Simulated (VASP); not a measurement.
A run of VASP 6.6.1:

The input INCAR:

```
SYSTEM = LiMg
PREC     = Accurate       ! precision mode
ENCUT    = 520            ! plane-wave cutoff, eV
EDIFF    = 1E-7           ! SCF threshold, eV
ISMEAR   = 0              ! smearing method
SIGMA    = 0.15           ! smearing width, eV
LREAL    = .False.        ! projectors in reciprocal space
LASPH    = .True.         ! aspherical terms in the spheres
NELM     = 60             ! most SCF steps
ALGO     = Fast           ! electronic algorithm
ISIF     = 2              ! what is computed and relaxed
LWAVE    = .False.        ! write WAVECAR
LCHARG   = .True.         ! write CHGCAR
GGA      = PS             ! functional
LELF     = .True.         ! ELF
LVHAR    = .True.       
NBANDS   = 10             ! bands
```

Contents of KPOINTS:

```
Automatic mesh
0
Gamma
  16 16 10
  0 0 0
```

The input POSCAR:

```
LiMg
1.0
    1.7763566430     -2.5358069653      0.0000000000
    1.7763566430      2.5358069653      0.0000000000
    0.0000000000      0.0000000000      4.7417607070
Li Mg
1 1
Direct
    0.0000000000      0.0000000000      0.0000000000
    0.5000000000      0.5000000000      0.5000000000
```

Potentials or basis: VASP PAW PBE potentials, release 64 (Li_sv, Mg).

Command:

```bash
$ cat potpaw_PBE.64/Li_sv/POTCAR potpaw_PBE.64/Mg/POTCAR > POTCAR
$ mpirun -np 1 vasp_std > vasp.out
```

Hardware: 1 thread of Intel(R) Xeon(R) 6975P-C (Granite Rapids) (shared host).

Q: Estimate the wall time of this run.

A: Wall time 62 s on 1 thread of Intel(R) Xeon(R) 6975P-C (Granite Rapids), with other jobs on the host, peak memory 0.3 GiB. Counts: scf iterations 15, k points 438.
